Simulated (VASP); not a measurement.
# SrCa3 (Fm-3m) in VASP: notebook, part 2 of 2

VASP 6.6.1.

**3. Single point, PBEsol+D4**

Input file INCAR:

```
SYSTEM = SrCa3
PREC = Accurate
ENCUT = 500
EDIFF = 1E-6
ISMEAR = -1
SIGMA = 0.1
LREAL = .False.
LASPH = .True.
NELM = 120
ALGO = Normal
ISIF = 2
LWAVE = .False.
LCHARG = .False.
GGA = PS
IVDW = 13
NBANDS = 28
GGA_COMPAT = .False.
```

Input file KPOINTS:

```
Automatic mesh
0
Gamma
  5 5 5
  0 0 0
```

Input file POSCAR:

```
SrCa3
1.0
    0.0000000000      4.5178760000      4.5178760000
    4.5178760000      0.0000000000      4.5178760000
    4.5178760000      4.5178760000      0.0000000000
Sr Ca
1 3
Direct
    0.0000000000      0.0000000000      0.0000000000
    0.2500000000      0.2500000000      0.2500000000
    0.7500000000      0.7500000000      0.7500000000
    0.5000000000      0.5000000000      0.5000000000
```

Potentials or basis: VASP PAW PBE potentials, release 64 (Sr_sv, Ca_sv).

On the command line:

```bash
cat potpaw_PBE.64/Sr_sv/POTCAR potpaw_PBE.64/Ca_sv/POTCAR > POTCAR
mpirun -np 1 vasp_std > vasp.out
```

OUTCAR:

```text
SYSTEM = SrCa3
   PREC = Accurate
   ENCUT = 500
   EDIFF = 1E-6
   ISMEAR = -1
   LREAL = .False.
   LASPH = .True.
   NELM = 120
   ISIF = 2
   GGA = PS
   IVDW = 13

 ion  position               nearest neighbor table
   1  0.000  0.000  0.000-   3 3.91   3 3.91   3 3.91   2 3.91   2 3.91   2 3.91   3 3.91   2 3.91

   2  0.250  0.250  0.250-   1 3.91   1 3.91   1 3.91   1 3.91
   3  0.750  0.750  0.750-   1 3.91   1 3.91   1 3.91   1 3.91
   4  0.500  0.500  0.500-

  LATTYP: Found a face centered cubic cell.
 ALAT       =     9.0357520000

  Lattice vectors:

 A1 = (   0.0000000000,   4.5178760000,   4.5178760000)
 A2 = (   4.5178760000,   0.0000000000,   4.5178760000)
 A3 = (   4.5178760000,   4.5178760000,   0.0000000000)

Analysis of symmetry for initial positions (statically):
=====================================================================
 Subroutine PRICEL returns:
 Original cell was already a primitive cell.

 Routine SETGRP: Setting up the symmetry group for a
 face centered cubic supercell.

 Subroutine GETGRP returns: Found 48 space group operations
 (whereof 48 operations were pure point group operations)
 out of a pool of 48 trial point group operations.

The static configuration has the point symmetry O_h .

Analysis of symmetry for dynamics (positions and initial velocities):
=====================================================================
 Subroutine PRICEL returns:
 Original cell was already a primitive cell.

 Routine SETGRP: Setting up the symmetry group for a
 face centered cubic supercell.

 Subroutine GETGRP returns: Found 48 space group operations
 (whereof 48 operations were pure point group operations)
 out of a pool of 48 trial point group operations.

The dynamic configuration has the point symmetry O_h .

 Subroutine INISYM returns: Found 48 space group operations
 (whereof 48 operations are pure point group operations),
 and found     1 'primitive' translations

----------------------------------------------------------------------------------------

                                     Primitive cell

  volume of cell :     184.4306

  direct lattice vectors                    reciprocal lattice vectors
     0.000000000  4.517876000  4.517876000    -0.110671475  0.110671475  0.110671475
     4.517876000  0.000000000  4.517876000     0.110671475 -0.110671475  0.110671475
     4.517876000  4.517876000  0.000000000     0.110671475  0.110671475 -0.110671475

  length of vectors
     6.389241512  6.389241512  6.389241512     0.191688617  0.191688617  0.191688617

  position of ions in fractional coordinates (direct lattice)
     0.000000000  0.000000000  0.000000000
     0.250000000  0.250000000  0.250000000
     0.750000000  0.750000000  0.750000000
     0.500000000  0.500000000  0.500000000

  ion indices of the primitive-cell ions
   primitive index   ion index
                 1           1
                 2           2
                 3           3
                 4           4

----------------------------------------------------------------------------------------

 KPOINTS: Automatic mesh

Automatic generation of k-mesh.
 Grid dimensions read from file:
 generate k-points for:    5    5    5

 Generating k-lattice:

  Cartesian coordinates                     Fractional coordinates (reciprocal lattice)
    -0.022134295  0.022134295  0.022134295     0.200000000  0.000000000  0.000000000
     0.022134295 -0.022134295  0.022134295     0.000000000  0.200000000  0.000000000
     0.022134295  0.022134295 -0.022134295     0.000000000  0.000000000  0.200000000

  Length of vectors
     0.038337723  0.038337723  0.038337723

  Shift w.r.t. Gamma in fractional coordinates (k-lattice)
     0.000000000  0.000000000  0.000000000

 Subroutine IBZKPT returns following result:
 ===========================================

 Found     10 irreducible k-points:

 Following reciprocal coordinates:
            Coordinates               Weight
  0.000000  0.000000  0.000000      1.000000
  0.200000  0.000000  0.000000      8.000000
  0.400000  0.000000  0.000000      8.000000
  0.200000  0.200000  0.000000      6.000000
  0.400000  0.200000  0.000000     24.000000
 -0.400000  0.200000  0.000000     24.000000
 -0.200000  0.200000  0.000000     12.000000
  0.400000  0.400000  0.000000      6.000000
 -0.400000  0.400000  0.000000     12.000000
 -0.400000  0.400000  0.200000     24.000000
   k-points           NKPTS =     10   k-points in BZ     NKDIM =     10   number of bands    NBANDS=     28
   number of dos      NEDOS =    301   number of ions     NIONS =      4
   total plane-waves  NPLWV = 110592
   dimension x,y,z NGX =    48 NGY =   48 NGZ =   48
   dimension x,y,z NGXF=    96 NGYF=   96 NGZF=   96
   ions per type =               1   3
   NGX,Y,Z   is equivalent  to a cutoff of  12.49, 12.49, 12.49 a.u.
   NGXF,Y,Z  is equivalent  to a cutoff of  24.98, 24.98, 24.98 a.u.
 SYSTEM =  SrCa3
   PREC   = accura    normal or accurate (medium, high low for compatibility)
   ISTART =      0    job   : 0-new  1-cont  2-samecut
   ICHARG =      2    charge: 1-file 2-atom 10-const
   ISPIN  =      1    spin polarized calculation?
   LNONCOLLINEAR =      F non collinear calculations
   LSORBIT =      F    spin-orbit coupling
   LASPH  =      T    aspherical Exc in radial PAW
   ENCUT  =  500.0 eV  36.75 Ry    6.06 a.u.  11.65 11.65 11.65*2*pi/ulx,y,z
   NELM   =    120;   NELMIN=  2; NELMDL= -5     # of ELM steps
   EDIFF  = 0.1E-05   stopping-criterion for ELM
   LREAL  =      F    real-space projection
   EDIFFG = 0.1E-04   stopping-criterion for IOM
   NSW    =      0    number of steps for IOM
   IBRION =     -1    ionic relax: 0-MD 1-quasi-New 2-CG
   NFREE  =      0    steps in history (QN), initial steepest desc. (CG)
   ISIF   =      2    stress and relaxation
   ISYM   =      2    0-nonsym 1-usesym 2-fastsym
   POTIM  = 0.5000    time-step for ionic-motion
   TEBEG  =    0.0;   TEEND  =   0.0 temperature during run
   PSTRESS=    0.0 pullay stress
   NELECT =      40.0000    total number of electrons
   NUPDOWN=      -1.0000    fix difference up-down
   EMIN   =  10.00;   EMAX   =-10.00  energy-range for DOS
   EFERMI =   0.00;   METHOD = LEGACY
   ISMEAR =    -1;   SIGMA  =   0.10  broadening in eV -4-tet -1-fermi 0-gaus
   EFERMI_NEDOS =   21; number of points for ismear=-14 and -15
   IALGO  =     38    algorithm
   IMIX   =      4    mixing-type and parameters
     AMIX     =   0.40;   BMIX     =  1.00
     AMIX_MAG =   1.60;   BMIX_MAG =  1.00
  volume/ion in A,a.u.               =      46.11       311.15
  Fermi-wavevector in a.u.,A,eV,Ry     =   0.983597  1.858729 13.163134  0.967463
  Thomas-Fermi vector in A             =   2.114767
   LORBIT       =      0    0 simple, 1 ext, 2 COOP (PROOUT), +10 PAW based schemes
   GGA     = PS    functional components
   LHFCALC =     F    Hartree Fock is set to
   AEXX    =    0.0000 exact exchange contribution
   IVDW    =    13    specifies the selected vdW correction
   LEPSILON=     F    determine dielectric tensor
   LRPA    =     F    only Hartree local field effects (RPA)
 non-spin polarized calculation
  energy-cutoff  :      500.00
  volume of cell :      184.43
 maximum number of plane-waves:      4701
   NGX = 23   NGY = 23   NGZ = 23

 number of electron      39.9999999 magnetization

 Free energy of the ion-electron system (eV)
  ---------------------------------------------------
  ext. energy  EPLUGINS =         0.00000000
  ---------------------------------------------------
  free energy    TOTEN  =        -8.20189845 eV

  energy without entropy =       -7.99618115  energy(sigma->0) =       -8.09903980

 E-fermi :   1.7100     XC(G=0):  -7.6505

 val. band max:        1.5103610207   @ k =  -0.4000   0.2000   0.0000
 cond. band min:       1.7115491298   @ k =  -0.2000   0.2000   0.0000
 fundamental gap:      0.2011881092
 Fermi energy:         1.7100246144

 k-point     1 :       0.0000    0.0000    0.0000
  band No.  band energies     occupation
      1     -40.3080      2.00000
      2     -40.3051      2.00000
      3     -40.2717      2.00000
      4     -34.5141      2.00000
      5     -21.3746      2.00000
      6     -21.3746      2.00000
[... 20 lines left out ...]
     27       3.9747      0.00000
[... 257 lines left out ...]
      6     -21.3835      2.00000
[... 20 lines left out ...]
     27       3.4148      0.00000
     28       3.5699      0.00000

------------------------ aborting loop because EDIFF is reached ----------------------------------------

  DFT-D4 for vdW energy calculation

  Edisp (eV):   -0.36666

  FORCE on cell =-STRESS in cart. coord.  units (eV):
  Direction    XX          YY          ZZ          XY          YZ          ZX
  --------------------------------------------------------------------------------------
  -------------------------------------------------------------------------------------
  Total      -1.49523    -1.49523    -1.49523    -0.00000     0.00000     0.00000
  in kB     -12.98931   -12.98931   -12.98931    -0.00000     0.00000     0.00000
  external pressure =      -12.99 kB  Pullay stress =        0.00 kB

 VOLUME and BASIS-vectors are now :
 -----------------------------------------------------------------------------
  energy-cutoff  :      500.00
  volume of cell :      184.43
      direct lattice vectors                 reciprocal lattice vectors
     0.000000000  4.517876000  4.517876000    -0.110671475  0.110671475  0.110671475
     4.517876000  0.000000000  4.517876000     0.110671475 -0.110671475  0.110671475
     4.517876000  4.517876000  0.000000000     0.110671475  0.110671475 -0.110671475

 POSITION                                       TOTAL-FORCE (eV/Angst)
 -----------------------------------------------------------------------------------
      0.00000      0.00000      0.00000        -0.000000     -0.000000     -0.000000
      2.25894      2.25894      2.25894         0.000000      0.000000     -0.000000
      6.77681      6.77681      6.77681         0.000000      0.000000      0.000000
      4.51788      4.51788      4.51788        -0.000000     -0.000000     -0.000000
 -----------------------------------------------------------------------------------
    total drift:                               -0.000000     -0.000000     -0.000000

  FREE ENERGIE OF THE ION-ELECTRON SYSTEM (eV)
  ---------------------------------------------------
  free  energy   TOTEN  =        -8.5685628971 eV

  energy  without entropy=       -8.3628456036  energy(sigma->0) =       -8.46570425
```

OSZICAR:

```text
N       E                     dE             d eps       ncg     rms          rms(c)
DAV:   1     0.355703281932E+03    0.35570E+03   -0.18899E+04   560   0.124E+03
DAV:   2     0.157413282898E+02   -0.33996E+03   -0.33629E+03   604   0.362E+02
DAV:   3    -0.603210181217E+01   -0.21773E+02   -0.21123E+02   908   0.687E+01
DAV:   4    -0.811879971465E+01   -0.20867E+01   -0.20756E+01   888   0.179E+01
DAV:   5    -0.821649892837E+01   -0.97699E-01   -0.97619E-01   812   0.328E+00    0.134E+01
DAV:   6    -0.820594763064E+01    0.10551E-01   -0.71777E-02   768   0.182E+00    0.770E+00
DAV:   7    -0.820220468770E+01    0.37429E-02   -0.55700E-02   700   0.210E+00    0.305E-01
DAV:   8    -0.820179205338E+01    0.41263E-03   -0.50267E-03   792   0.391E-01    0.115E-01
DAV:   9    -0.820187324106E+01   -0.81188E-04   -0.48395E-04   864   0.886E-02    0.511E-02
DAV:  10    -0.820189580649E+01   -0.22565E-04   -0.69575E-05   708   0.635E-02    0.116E-02
DAV:  11    -0.820189912002E+01   -0.33135E-05   -0.34614E-06   676   0.130E-02    0.577E-03
DAV:  12    -0.820189844817E+01    0.67185E-06   -0.16069E-06   544   0.813E-03
   1 F= -.85685629E+01 E0= -.84657043E+01  d E =-.205717E+00
```

Wall time 56 s (1 thread of Intel Xeon 8481C, shared host); peak memory 0.33 GiB.

Results:

- Free energy: -8.5686 eV
- Pressure: -1.3 GPa
- Band gap on the k mesh: zero (bands 20 and 21 overlap by 0.21 eV)
- Dispersion energy per atom: -0.092 eV

Levels at points of the mesh, in eV from the Fermi level:
```
           k point  band 17  band 18  band 19  band 20  band 21  band 22
(0.00, 0.00, 0.00)    -3.89     0.05     0.05     0.24     0.24     0.24
```

Caveat: the PAW data sets were made with another functional, which shifts forces and pressure a little.

The gap in the log of VASP goes by the Fermi energy; the results here count the filled bands.